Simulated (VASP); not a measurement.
# CuRhO2: X-ray absorption with a core hole, part 3 of 3

Aim: an X-ray absorption edge of CuRhO2 by the supercell core-hole method. The cell has space group R-3m. The start is a cell from a database of measured crystal structures.

VASP 6.6.1, plane waves and PAW; the level of theory is named at each step.

Still holding for the runs below: The magnetic state follows from one typed start and may not be the lowest.

So far. Step 3 (L2,3 edge, Wyckoff site Cu a, full hole): The smoothed xx curve reaches a tenth of its top at about 923 eV.

The database entry behind the starting cell differs from later determinations by our own check (c about 0.4 % long), so it need not match the best structure at ambient conditions.

**4. L2,3 edge, Wyckoff site Cu a, no hole**

This step: supercell core-hole method, LDA, no hole, spin-polarised from a ferromagnetic start; plane waves and PAW (Cu, Rh_pv, Cu, O) (VASP 6.6.1).

With CLZ = 0 the final states feel no hole, which shows what the hole does. NBANDS covers the range above the edge.

File INCAR:

```
SYSTEM = CuRhO2
PREC = Accurate
ENCUT = 400
EDIFF = 1E-06
NELM = 100
ISMEAR = 0
SIGMA = 0.05
LREAL = .FALSE.
ALGO = Normal
GGA = CA
NBANDS = 184
ISPIN = 2
MAGMOM = 1 0 0 0 0 1 1 1 0 0 0 0 0 0 0 0
LASPH = .TRUE.
LMAXMIX = 4
LWAVE = .FALSE.
LCHARG = .FALSE.
KPAR = 4
ICORELEVEL = 2
CLNT = 1
CLN = 2
CLL = 1
CLZ = 0
CH_LSPEC = .TRUE.
CH_NEDOS = 1500
CH_SIGMA = 0.5
```

File POSCAR:

```
CuRhO2
1.0
   -6.1500000000      0.0000000000      0.0000000000
    3.0750000000     -5.3260562334      0.0000000000
   -3.0750000000     -1.7753520778      5.7216666667
Cu Rh Cu O
1 4 3 8
Direct
    0.5000000000      0.5000000000      0.0000000000
    0.5000000000      0.0000000000      0.5000000000
    0.5000000000      0.5000000000      0.5000000000
    0.0000000000      0.0000000000      0.5000000000
    0.0000000000      0.5000000000      0.5000000000
    0.5000000000      0.0000000000      0.0000000000
    0.0000000000      0.5000000000      0.0000000000
    0.0000000000      0.0000000000      0.0000000000
    0.7220000000      0.6110000000      0.6670000000
    0.7220000000      0.1110000000      0.6670000000
    0.2220000000      0.6110000000      0.6670000000
    0.2220000000      0.1110000000      0.6670000000
    0.2780000000      0.3890000000      0.3330000000
    0.2780000000      0.8890000000      0.3330000000
    0.7780000000      0.3890000000      0.3330000000
    0.7780000000      0.8890000000      0.3330000000
```

File KPOINTS:

```
Automatic mesh
0
Gamma
4 3 3
0 0 0
```

Potentials, in the order of the species: Cu, Rh_pv, Cu and O (PBE family, release 64).

Started as:

```console
$ mpirun -np 8 vasp_std
```

Output:

```text
[banner, memory and clock lines left out]
running    8 mpi-ranks, on    1 nodes
 distrk:  each k-point on    2 cores,    4 groups
 distr:  one band on    1 cores,    2 groups

 POSCAR found type information on POSCAR CuRhCuO
 POSCAR found :  4 types and      16 ions
 [... a notice as in an earlier step ...]

 [... a notice as in an earlier step ...]

 LDA part: xc-table for (Slater(with rela. corr.)+CA(PZ))
 , standard interpolation
 [... a notice as in an earlier step ...]

 POSCAR, INCAR and KPOINTS ok, starting setup
 FFT: planning ... GRIDC
 FFT: planning ... GRID_SOFT
 FFT: planning ... GRID
 WAVECAR not read
 entering main loop
       N       E                     dE             d eps       ncg     rms          rms(c)
DAV:   1     0.175800013321E+04    0.17580E+04   -0.48671E+04 16232   0.923E+02
DAV:   2     0.115692960436E+03   -0.16423E+04   -0.14338E+04 14168   0.304E+02
DAV:   3    -0.114488989652E+03   -0.23018E+03   -0.19942E+03 15016   0.113E+02
DAV:   4    -0.126451602808E+03   -0.11963E+02   -0.11705E+02 17216   0.290E+01
DAV:   5    -0.126661563853E+03   -0.20996E+00   -0.20978E+00 16768   0.423E+00    0.605E+01
DAV:   6    -0.122313210682E+03    0.43484E+01   -0.37490E+01 20248   0.728E+01    0.290E+01
DAV:   7    -0.110237948746E+03    0.12075E+02   -0.22236E+01 19208   0.715E+01    0.186E+01
DAV:   8    -0.110132464653E+03    0.10548E+00   -0.20724E+00 21144   0.746E+00    0.867E+00
DAV:   9    -0.110060150526E+03    0.72314E-01   -0.28917E-01 20024   0.400E+00    0.222E+00
DAV:  10    -0.110004437462E+03    0.55713E-01   -0.13988E-01 19648   0.517E+00    0.782E-01
DAV:  11    -0.109998025026E+03    0.64124E-02   -0.21995E-02 21640   0.160E+00    0.259E-01
DAV:  12    -0.109997850828E+03    0.17420E-03   -0.31366E-03 17336   0.164E-01    0.107E-01
DAV:  13    -0.109997777006E+03    0.73822E-04   -0.43115E-04 19208   0.236E-01    0.663E-02
DAV:  14    -0.109997721884E+03    0.55122E-04   -0.89531E-05 19888   0.140E-01    0.170E-02
DAV:  15    -0.109997720116E+03    0.17683E-05   -0.16904E-05 20384   0.439E-02    0.116E-02
DAV:  16    -0.109997718149E+03    0.19665E-05   -0.38310E-06 15928   0.299E-02    0.258E-03
DAV:  17    -0.109997718241E+03   -0.91157E-07   -0.72170E-07  9424   0.642E-03
   1 F= -.10999772E+03 E0= -.10999772E+03  d E =-.390073E-21  mag=     0.0001
 Starting Core_Hole_Spec
 Ending Core_Hole_Spec
```

Wall time 96 s (8 MPI ranks of AMD EPYC 9R45, shared host); peak memory 3.2 GiB.

From OUTCAR (step 4):

```text
 Found     19 irreducible k-points:

   NELECT =     152.0000    total number of electrons

 the core state eigenenergies are
   1-  1s  -8842.3156  2s  -1054.5167  2p   -908.9892  3s   -106.0761  3p    -63.4458

   2-  1s -23025.1525  2s  -3330.3698  2p  -2983.4498  3s   -587.5974  3p   -473.5926
       3d   -291.4507  4s    -72.9311
   3-  1s -23025.1525  2s  -3330.3697  2p  -2983.4498  3s   -587.5973  3p   -473.5926
       3d   -291.4507  4s    -72.9311
   4-  1s -23025.1525  2s  -3330.3697  2p  -2983.4498  3s   -587.5973  3p   -473.5926
       3d   -291.4507  4s    -72.9311
   5-  1s -23025.1525  2s  -3330.3697  2p  -2983.4498  3s   -587.5973  3p   -473.5926
       3d   -291.4507  4s    -72.9311
   6-  1s  -8842.3155  2s  -1054.5166  2p   -908.9891  3s   -106.0761  3p    -63.4458

   7-  1s  -8842.3155  2s  -1054.5166  2p   -908.9891  3s   -106.0761  3p    -63.4458

   8-  1s  -8842.3155  2s  -1054.5166  2p   -908.9891  3s   -106.0761  3p    -63.4458

   9-  1s   -501.7340
  10-  1s   -501.7340
  11-  1s   -501.7340
  12-  1s   -501.7340
  13-  1s   -501.7340
  14-  1s   -501.7340
  15-  1s   -501.7340
  16-  1s   -501.7340

 E-fermi :   6.1697

 spin component 1
 k-point     1 :       0.0000    0.0000    0.0000
  band No.  band energies     occupation
    ...
     72       4.9254      1.00000
     73       5.1752      1.00000
     74       5.5174      1.00000
     75       5.5174      1.00000
     76       5.5174      1.00000
     77       7.5325      0.00000
     78       7.6310      0.00000
     79       7.6310      0.00000
     80       7.6310      0.00000
     81       8.3986      0.00000
    ...

 k-point     2 :       0.2500    0.0000   -0.0000
  band No.  band energies     occupation
    ...
     72       5.1344      1.00000
     73       5.2231      1.00000
     74       5.4053      1.00000
     75       5.5339      1.00000
     76       5.5339      1.00000
     77       6.8179      0.00000
     78       7.3300      0.00000
     79       7.3300      0.00000
     80       7.7988      0.00000
     81       8.3778      0.00000
    ...

 k-point     3 :       0.5000    0.0000   -0.0000
  band No.  band energies     occupation
    ...
     72       5.3468      1.00000
     73       5.4709      1.00000
     74       5.4709      1.00000
     75       5.5565      1.00000
     76       5.5565      1.00000
     77       7.3407      0.00000
     78       7.3407      0.00000
     79       7.4730      0.00000
     80       7.4730      0.00000
     81       7.8393      0.00000
    ...

 k-point     4 :       0.0000    0.3333    0.0000
  band No.  band energies     occupation
    ...
     72       5.0805      1.00000
     73       5.3253      1.00000
     74       5.4389      1.00000
     75       5.5397      1.00000
     76       5.5397      1.00000
     77       6.4971      0.00000
     78       7.4012      0.00000
     79       7.4012      0.00000
     80       7.5119      0.00000
     81       8.2513      0.00000
    ...

  Total       -9.8427058     -9.8427058    -22.9675081      0.0000000      0.0000000      0.0000000
  in kB      -84.1437125    -84.1437125   -196.3455419      0.0000000      0.0000000      0.0000000
  external PRESSURE =    -121.5443223 kB  Pullay stress =       0.0000000 kB

 POSITION                                       TOTAL-FORCE (eV/Angst)
 -----------------------------------------------------------------------------------
     -1.53750     -2.66303      0.00000        -0.000000     -0.000000     -0.000000
     -4.61250     -0.88768      2.86083        -0.000000      0.000000     -0.000000
     -3.07500     -3.55070      2.86083        -0.000000     -0.000000     -0.000000
     -1.53750     -0.88768      2.86083        -0.000000      0.000000     -0.000000
      0.00000     -3.55070      2.86083        -0.000000      0.000000     -0.000000
     -3.07500      0.00000      0.00000        -0.000000     -0.000000     -0.000000
      1.53750     -2.66303      0.00000        -0.000000     -0.000000     -0.000000
      0.00000      0.00000      0.00000        -0.000000      0.000000     -0.000000
     -4.61250     -4.43838      3.81635         0.000000     -0.000000      1.200016
     -6.15000     -1.77535      3.81635        -0.000003     -0.000002      1.199971
     -1.53750     -4.43838      3.81635         0.000000      0.000004      1.199971
     -3.07500     -1.77535      3.81635         0.000003     -0.000002      1.199971
     -1.53750     -2.66303      1.90532        -0.000000      0.000000     -1.200016
      0.00000     -5.32606      1.90532         0.000003      0.000002     -1.199971
     -4.61250     -2.66303      1.90532        -0.000000     -0.000004     -1.199971
     -3.07500     -5.32606      1.90532        -0.000003      0.000002     -1.199971
 -----------------------------------------------------------------------------------
    total drift:                                0.000000     -0.000000      0.000000

  FREE ENERGIE OF THE ION-ELECTRON SYSTEM (eV)
  ---------------------------------------------------
  free  energy   TOTEN  =      -109.9977182406 eV

  energy  without entropy=     -109.9977182406  energy(sigma->0) =     -109.99771824

[... 9 parts as in an earlier step ...]

[... 5 further parts left out ...]
```

Numbers from this step:

```
free energy (TOTEN) : -109.9977 eV
Fermi energy        : 6.170 eV
```

Smoothed further by a Gaussian, to a width of roughly 1 to 1.2 eV in all; heights scale with one over the cell volume; the energy axis is the program's own, and the fall at its high end is where NBANDS ends. The imaginary dielectric function times 10^5 by photon energy; read off at these points:

```csv
photon energy (eV),xx,zz
921.0,0,0
922.0,0.0167,0.0434
923.0,1.86,4.75
924.0,15.6,36.5
924.6,22.2,49.2
924.7,22.3,49.0
925.0,21.4,45.7
926.0,19.3,38.1
927.0,6.47,8.03
928.0,8.71,1.65
929.0,16.1,2.66
930.0,10.3,1.87
931.0,7.25,2.53
932.0,10.0,4.13
932.2,10.1,4.44
933.0,9.61,5.83
934.0,9.30,9.03
935.0,7.84,6.87
936.0,5.90,4.97
937.0,5.89,4.98
938.0,6.98,8.10
939.0,4.75,4.95
940.0,5.89,5.83
941.0,10.4,10.7
942.0,12.5,9.77
943.0,17.4,12.8
943.4,18.2,12.8
944.0,15.2,9.68
945.0,11.5,7.42
946.0,11.5,5.79
947.0,9.32,7.16
948.0,14.3,17.0
948.7,16.1,20.0
949.0,15.9,19.0
950.0,13.6,12.0
951.0,12.7,14.4
952.0,8.80,13.3
953.0,6.70,11.7
954.0,6.06,10.6
955.0,6.04,8.92
956.0,5.21,6.80
957.0,1.95,2.83
958.0,0.0803,0.124
959.0,1.3e-4,2.0e-4
```

The smoothed xx curve reaches a tenth of its top at about 923 eV.

**5. Summary**

This step: supercell core-hole method, LDA; plane waves and PAW (VASP 6.6.1).

This step runs nothing: it gathers the runs above.

Core-hole runs:

```csv
site,hole,cost (core minutes)
Cu a,full hole,13.33
Cu a,no hole,12.8
```

**6. Outcome**

```json
{
 "L2,3 edge of Cu a, full hole": "xx reaches a tenth of its top at 922.73 eV on the program's axis; share within the next 5 eV of the next 20 eV: 19 %",
 "L2,3 edge of Cu a, no hole": "xx reaches a tenth of its top at 923.05 eV on the program's axis; share within the next 5 eV of the next 20 eV: 33 %"
}
```

What this shows: The Cu L2,3 edge, for light polarised along x, reaches a tenth of its top at 922.73 eV on the program's axis. That mark passes over any weaker pre-edge, and only dipole transitions enter. In the charged run (full hole) weight just under or at the onset may be a state bound to the hole or the highest filled band counted as a final state; this wasn't checked, so onset and share of that run are in doubt. Share of the first 20 eV of absorption that lies within 5 eV of the onset: 33 % with no hole and 19 % with full hole. One site of the element was run (Wyckoff letter a). With 16 atoms and a 4×3×3 mesh the peak shapes still carry the imprint of the mesh, and the holes are close enough to feel one another. The fall at the high end is where NBANDS ends. The method knows neither the spin-orbit splitting of the core shell nor multiplets, so the measured edge has more structure. The other core electrons stay frozen, so neither the program's energy axis nor the change of TOTEN is an excitation energy; spectra are aligned at the onset when set beside measurement. The given cell is kept, although it stands at -12.2 GPa at LDA and ENCUT = 400 eV, which holds the mismatch of the given cell with this functional and any basis-set error. The atoms weren't relaxed and carry forces of up to 1.2 eV/Å at LDA in the cell without a hole, so the numbers belong to the given coordinates, and a relaxation would change them. All of it rests on one ferromagnetic start, which may not be the order of the real compound. Not tabulated here, as repeats of values shown or as unfit to read for their mesh, reference level or band range: gaps (L2,3 edge, supercell without a hole); pressures of a box with vacuum or a charge (L2,3 edge); core levels (L2,3 edge).

[Lines on the potential files, build, host, timing and source positions are cut from VASP's logs without a mark.]

[Logs are printed without paths, hosts, clocks, repeated set-up lines and the standing remarks that a program may print on its own settings, such as how far it seeks lower states.]

[Hosts, paths, dates, database ids (printed as entryN), source tags and the programs' standing remarks are cut or masked in the printed files.]
